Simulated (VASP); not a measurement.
Here is a VASP 6.6.1 calculation.

The input INCAR:

```
SYSTEM = Sr6Al3Sn4
PREC = Accurate
ENCUT = 520
EDIFF = 1E-6
ISMEAR = 0
SIGMA = 0.1
LREAL = .FALSE.
LASPH = .TRUE.
NELM = 100
ALGO = Fast
ISIF = 2
LWAVE = .FALSE.
LCHARG = .TRUE.
GGA = PE
LELF = .TRUE.
LVHAR = .TRUE.
NBANDS = 74
```

Contents of KPOINTS:

```
Automatic mesh
0
G
  3 2 2
  0 0 0
```

POSCAR

```
Sr6Al3Sn4
1.0
    0.0000000000      0.0000000000      5.0249520000
    9.0762180000      0.0000002300      0.0000000000
    2.2690542500     10.0595590600     -2.5124760000
Sn Al Sr
4 3 6
Direct
    0.3643002893      0.3209652244      0.7248071096
    0.6279120140      0.1867128015      0.2674281190
    0.3700635554      0.8088559570      0.7341644668
    0.6321565590      0.6841793367      0.2765783098
    0.4343302863      0.0320731593      0.8679003663
    0.4640648718      0.5166096852      0.9203525548
    0.5579979217      0.9704979468      0.1210438519
   -0.0026103003      0.2427628068     -0.0046112415
    0.1718380643      0.4149722044      0.3510911247
    0.8153396922      0.0893851523      0.6303132117
    0.0005294340      0.7556935453      0.0005494104
    0.1779552849      0.9095939960      0.3637192017
    0.8287307668      0.5859785430      0.6547415076
```

Potentials or basis: VASP PAW PBE potentials, release 64 (Sn_d, Al, Sr_sv).

Launch:

```console
$ cat potpaw_PBE.64/Sn_d/POTCAR potpaw_PBE.64/Al/POTCAR potpaw_PBE.64/Sr_sv/POTCAR > POTCAR
$ mpirun -np 1 vasp_std > vasp.out
```

**Question.** What does it give for the largest force?

**Answer.** 0.334 eV/Å.

**Question.** Estimate the pressure.

**Answer.** -1.1 GPa.

**Question.** Predict the band gap on the k mesh.

**Answer.** None (metal or under the smearing width).

Forces on the atoms (eV/Å):
```
Sn  -0.025 -0.007  0.002
Sn  -0.033  0.078 -0.005
Sn   0.063 -0.054  0.004
Sn   0.012  0.063 -0.001
Al   0.002  0.039  0.002
Al  -0.019 -0.333  0.008
Al   0.009  0.042 -0.005
Sr   0.018  0.040  0.002
Sr  -0.001  0.074 -0.002
Sr   0.007  0.014 -0.003
Sr  -0.032  0.032  0.000
Sr  -0.001  0.006 -0.002
Sr   0.001  0.005  0.000
```

Caveat: the k mesh is coarse (spacing up to 0.43 Å⁻¹), so the values aren't converged.

Timing: the PBE single point behind this (13 atoms in its input) took 15 min on one MPI rank of Intel Xeon Platinum 8488C (Sapphire Rapids). The host was shared, so the time is rough.
